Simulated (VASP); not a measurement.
# Ti3In (Fm-3m) in VASP: vibrations by perturbation theory with PBEsol

Aim: the vibrations by perturbation theory of Ti3In with PBEsol.

Everything below comes from runs of VASP 6.6.1. Logs are shortened: lines on timing, memory, paths and dates and some standing lists are left out, and cuts for length are marked.

### 1 The cell of the first run

Symmetry: Fm-3m, No. 225, cubic system. Conventional cell: a = 6.642 Å, b = 6.642 Å, c = 6.642 Å, α = 90.00°, β = 90.00°, γ = 90.00°. Within 3.8 Å of Ti (site symmetry -43m) lie 4 In at 2.88 Å and 10 Ti at 2.88 to 3.32 Å. Ti (site symmetry m-3m) has 8 Ti at 2.88 Å and 6 In at 3.32 Å within 3.8 Å. Within 3.8 Å of In (site symmetry m-3m) lie 14 Ti at 2.88 to 3.32 Å.

### 2 Vibrations by perturbation theory, PBEsol

The input, INCAR:

```
SYSTEM = Ti3In
  ALGO = Normal
  EDIFF = 1E-8
  ENCUT = 520
  GGA = PS
  IBRION = 8
  ISIF = 2
  ISMEAR = 0
  LASPH = .True.
  LCHARG = .False.
  LREAL = .False.
  LWAVE = .False.
  NELM = 100
  NSW = 1
  PREC = Accurate
  SIGMA = 0.15
```

The input, KPOINTS:

```
k-points
0
Gamma
  7 7 7
  0 0 0
```

The input, POSCAR:

```
Ti3In
1.0
    0.0000000000      3.3210580000      3.3210580000
    3.3210580000      0.0000000000      3.3210580000
    3.3210580000      3.3210580000      0.0000000000
Ti In
3 1
Direct
    0.7500000000      0.7500000000      0.7500000000
    0.0000000000      0.0000000000      0.0000000000
    0.2500000000      0.2500000000      0.2500000000
    0.5000000000      0.5000000000      0.5000000000
```

Potentials or basis: VASP PAW PBE potentials, release 64 (Ti_sv, In_d).

Started as:

```
cat potpaw_PBE.64/Ti_sv/POTCAR potpaw_PBE.64/In_d/POTCAR > POTCAR
mpirun -np 1 vasp_std > vasp.out
```

OUTCAR:

```text
SYSTEM = Ti3In
   EDIFF = 1E-8
   ENCUT = 520
   GGA = PS
   IBRION = 8
   ISIF = 2
   ISMEAR = 0
   LASPH = .True.
   LREAL = .False.
   NELM = 100
   NSW = 1
   PREC = Accurate

 ion  position               nearest neighbor table
   1  0.750  0.750  0.750-   4 2.88   4 2.88   4 2.88   2 2.88   2 2.88   2 2.88   4 2.88   2 2.88

   2  0.000  0.000  0.000-   1 2.88   1 2.88   1 2.88   3 2.88   3 2.88   3 2.88   3 2.88   1 2.88
                             4 3.32   4 3.32   4 3.32   4 3.32   4 3.32   4 3.32
   3  0.250  0.250  0.250-   2 2.88   2 2.88   2 2.88   4 2.88   4 2.88   4 2.88   4 2.88   2 2.88

   4  0.500  0.500  0.500-   3 2.88   3 2.88   3 2.88   1 2.88   1 2.88   1 2.88   3 2.88   1 2.88
                             2 3.32   2 3.32   2 3.32   2 3.32   2 3.32   2 3.32

  LATTYP: Found a face centered cubic cell.
 ALAT       =     6.6421160000

  Lattice vectors:

 A1 = (   0.0000000000,   3.3210580000,   3.3210580000)
 A2 = (   3.3210580000,   0.0000000000,   3.3210580000)
 A3 = (   3.3210580000,   3.3210580000,   0.0000000000)

Analysis of symmetry for initial positions (statically):
=====================================================================
 Subroutine PRICEL returns:
 Original cell was already a primitive cell.

 Routine SETGRP: Setting up the symmetry group for a
 face centered cubic supercell.

 Subroutine GETGRP returns: Found 48 space group operations
 (whereof 48 operations were pure point group operations)
 out of a pool of 48 trial point group operations.

The static configuration has the point symmetry O_h .

Analysis of symmetry for dynamics (positions and initial velocities):
=====================================================================
 Subroutine PRICEL returns:
 Original cell was already a primitive cell.

 Routine SETGRP: Setting up the symmetry group for a
 face centered cubic supercell.

 Subroutine GETGRP returns: Found 48 space group operations
 (whereof 48 operations were pure point group operations)
 out of a pool of 48 trial point group operations.

The dynamic configuration has the point symmetry O_h .

 Subroutine INISYM returns: Found 48 space group operations
 (whereof 48 operations are pure point group operations),
 and found     1 'primitive' translations

----------------------------------------------------------------------------------------

                                     Primitive cell

  volume of cell :      73.2587

  direct lattice vectors                    reciprocal lattice vectors
     0.000000000  3.321058000  3.321058000    -0.150554432  0.150554432  0.150554432
     3.321058000  0.000000000  3.321058000     0.150554432 -0.150554432  0.150554432
     3.321058000  3.321058000  0.000000000     0.150554432  0.150554432 -0.150554432

  length of vectors
     4.696685265  4.696685265  4.696685265     0.260767925  0.260767925  0.260767925

  position of ions in fractional coordinates (direct lattice)
     0.750000000  0.750000000  0.750000000
     0.000000000  0.000000000  0.000000000
     0.250000000  0.250000000  0.250000000
     0.500000000  0.500000000  0.500000000

  ion indices of the primitive-cell ions
   primitive index   ion index
                 1           1
                 2           2
[... 112 lines left out ...]
  ---------------------------------------------------
  ext. energy  EPLUGINS =         0.00000000
  ---------------------------------------------------
  free energy    TOTEN  =       -28.19504479 eV

  energy without entropy =      -28.10352978  energy(sigma->0) =      -28.14928728

 E-fermi :   8.4838     XC(G=0): -11.5907

 val. band max:        8.4689358313   @ k =   0.4286   0.4286   0.0000
 cond. band min:       8.4966386952   @ k =  -0.4286   0.4286   0.0000
 fundamental gap:      0.0277028639
 Fermi energy:         8.4838364241

 k-point     1 :       0.0000    0.0000    0.0000
  band No.  band energies     occupation
      1     -48.0617      2.00000
      2     -48.0236      2.00000
      3     -47.7330      2.00000
      4     -24.4441      2.00000
      5     -24.4441      2.00000
      6     -24.4441      2.00000
[... 629 lines left out ...]
     28       9.2633      0.00000
     29      10.0203      0.00000

------------------------ aborting loop because EDIFF is reached ----------------------------------------

  FORCE on cell =-STRESS in cart. coord.  units (eV):
  Direction    XX          YY          ZZ          XY          YZ          ZX
  --------------------------------------------------------------------------------------
  -------------------------------------------------------------------------------------
  Total       -2.4495605     -2.4495605     -2.4495605     -0.0000000     -0.0000000      0.0000000
  in kB      -53.5721861    -53.5721861    -53.5721861     -0.0000000     -0.0000000      0.0000000
  external PRESSURE =     -53.5721861 kB  Pullay stress =       0.0000000 kB

 VOLUME and BASIS-vectors are now :
 -----------------------------------------------------------------------------
  energy-cutoff  :      520.00
  volume of cell :       73.26
      direct lattice vectors                 reciprocal lattice vectors
     0.000000000  3.321058000  3.321058000    -0.150554432  0.150554432  0.150554432
     3.321058000  0.000000000  3.321058000     0.150554432 -0.150554432  0.150554432
     3.321058000  3.321058000  0.000000000     0.150554432  0.150554432 -0.150554432

 POSITION                                       TOTAL-FORCE (eV/Angst)
 -----------------------------------------------------------------------------------
      4.98159      4.98159      4.98159        -0.000000      0.000000     -0.000000
      0.00000      0.00000      0.00000         0.000000     -0.000000      0.000000
      1.66053      1.66053      1.66053        -0.000000     -0.000000     -0.000000
      3.32106      3.32106      3.32106         0.000000     -0.000000      0.000000
 -----------------------------------------------------------------------------------
    total drift:                                0.000000      0.000000      0.000000

  FREE ENERGIE OF THE ION-ELECTRON SYSTEM (eV)
  ---------------------------------------------------
  free  energy   TOTEN  =       -28.1950447856 eV

  energy  without entropy=      -28.1035297756  energy(sigma->0) =      -28.14928728

[... ionic steps 2 to 12 ...]

--------------------------------------- Ionic step       13  -------------------------------------------

 Free energy of the ion-electron system (eV)
  ---------------------------------------------------
  ---------------------------------------------------
  free energy    TOTEN  =        -0.23817676 eV

  energy without entropy =       -0.23817675

------------------------ aborting loop because EDIFF is reached ----------------------------------------

 INTERNAL STRAIN TENSOR  FOR ION    4  DIRECTION 1   (eV/Angst):
 -----------------------------------------------------------------------------
     0.01050 -0.00000  0.00000
     0.00000 -0.01012  0.00000
    -0.00000  0.00000 -0.01012

 INTERNAL STRAIN TENSOR FOR ION    4 for displacements in x,y,z  (eV/Angst):
          X           Y           Z          XY          YZ          ZX
  --------------------------------------------------------------------------------
  x     0.00000     0.00000     0.00000     0.00000     0.00000     0.00000
  y     0.00000     0.00000     0.00000     0.00000     0.00000     0.00000
  z     0.00000     0.00000     0.00000     0.00000     0.00000     0.00000

 SECOND DERIVATIVES (NOT SYMMETRIZED)
 ------------------------------------
               1X          1Y          1Z          2X          2Y          2Z          3X          3Y          3Z          4X          4Y          4Z
  1X    -5.007479    0.000000    0.000000    1.421319    0.000000    0.000000   -0.083356    0.000000   -0.000000    3.669516    0.000000    0.000000
  1Y     0.000000   -5.007479    0.000000    0.000000    1.421319    0.000000    0.000000   -0.083356    0.000000    0.000000    3.669516    0.000000
  1Z     0.000000    0.000000   -5.007479    0.000000    0.000000    1.421319   -0.000000    0.000000   -0.083356    0.000000    0.000000    3.669516
  2X     1.432049    0.000000    0.000000   -3.378242    0.000000    0.000000    1.432049    0.000000    0.000000    0.514144    0.000000    0.000000
  2Y     0.000000    1.432049    0.000000    0.000000   -3.378242    0.000000    0.000000    1.432049    0.000000    0.000000    0.514144    0.000000
  2Z     0.000000    0.000000    1.432049    0.000000    0.000000   -3.378242    0.000000    0.000000    1.432049    0.000000    0.000000    0.514144
  3X    -0.083356    0.000000   -0.000000    1.421319    0.000000    0.000000   -5.007479    0.000000    0.000000    3.669516    0.000000    0.000000
  3Y     0.000000   -0.083356    0.000000    0.000000    1.421319    0.000000    0.000000   -5.007479    0.000000    0.000000    3.669516    0.000000
  3Z    -0.000000    0.000000   -0.083356    0.000000    0.000000    1.421319    0.000000    0.000000   -5.007479    0.000000    0.000000    3.669516
  4X     3.668505    0.000000    0.000000    0.534245    0.000000    0.000000    3.668505    0.000000    0.000000   -7.871255    0.000000    0.000000
  4Y     0.000000    3.668505    0.000000    0.000000    0.534245    0.000000    0.000000    3.668505    0.000000    0.000000   -7.871255    0.000000
  4Z     0.000000    0.000000    3.668505    0.000000    0.000000    0.534245    0.000000    0.000000    3.668505    0.000000    0.000000   -7.871255

 Eigenvectors and eigenvalues of the dynamical matrix
 ----------------------------------------------------

   1 f  =    6.429405 THz    40.397144 2PiTHz  214.461871 cm-1    26.589871 meV
             X         Y         Z           dx          dy          dz
      4.981587  4.981587  4.981587    -0.141175    0.517275    0.163201
      0.000000  0.000000  0.000000     0.075763   -0.277602   -0.087584
      1.660529  1.660529  1.660529    -0.141175    0.517275    0.163201
      3.321058  3.321058  3.321058     0.133580   -0.489448   -0.154422
[... 71 lines left out ...]
  12 f/i=    0.003208 THz     0.020158 2PiTHz    0.107017 cm-1     0.013268 meV
             X         Y         Z           dx          dy          dz
      4.981587  4.981587  4.981587    -0.092915   -0.409553   -0.095417
      0.000000  0.000000  0.000000    -0.092879   -0.409395   -0.095380
      1.660529  1.660529  1.660529    -0.092915   -0.409553   -0.095417
      3.321058  3.321058  3.321058    -0.143716   -0.633477   -0.147586

--------------------------------------------------------------------------------------------------------

 ELASTIC MODULI CONTR FROM IONIC RELAXATION (kBar)
 Direction    XX          YY          ZZ          XY          YZ          ZX
 --------------------------------------------------------------------------------
 XX          -0.0000      0.0000     -0.0000      0.0000     -0.0000     -0.0000
 YY           0.0000     -0.0000     -0.0000      0.0000      0.0000      0.0000
 ZZ          -0.0000     -0.0000     -0.0000      0.0000      0.0000     -0.0000
 XY           0.0000      0.0000      0.0000   -255.5218     -0.0000      0.0000
 YZ          -0.0000      0.0000      0.0000     -0.0000   -255.5218     -0.0000
 ZX          -0.0000      0.0000     -0.0000      0.0000     -0.0000   -255.5218
 --------------------------------------------------------------------------------
```

Run time: 28 min. Hardware: 1 thread of Intel Xeon Platinum 8375C at 2.90GHz (Ice Lake), shared host; peak memory 0.43 GiB.

Results:

```
Highest phonon frequency at Γ : 214 cm⁻¹
```

Phonon frequencies in cm⁻¹ (negative: imaginary):
```tsv
q point	frequencies
(0.000, 0.000, 0.000)	0 0 0 144 144 144 167 167 167 214 214 214
```

Caveat: the cell stands under pressure or tension, which shifts response properties; the PAW data sets were made with another functional, which shifts forces and pressure a little; spin-orbit coupling is left out, which moves the levels of the heavy elements.
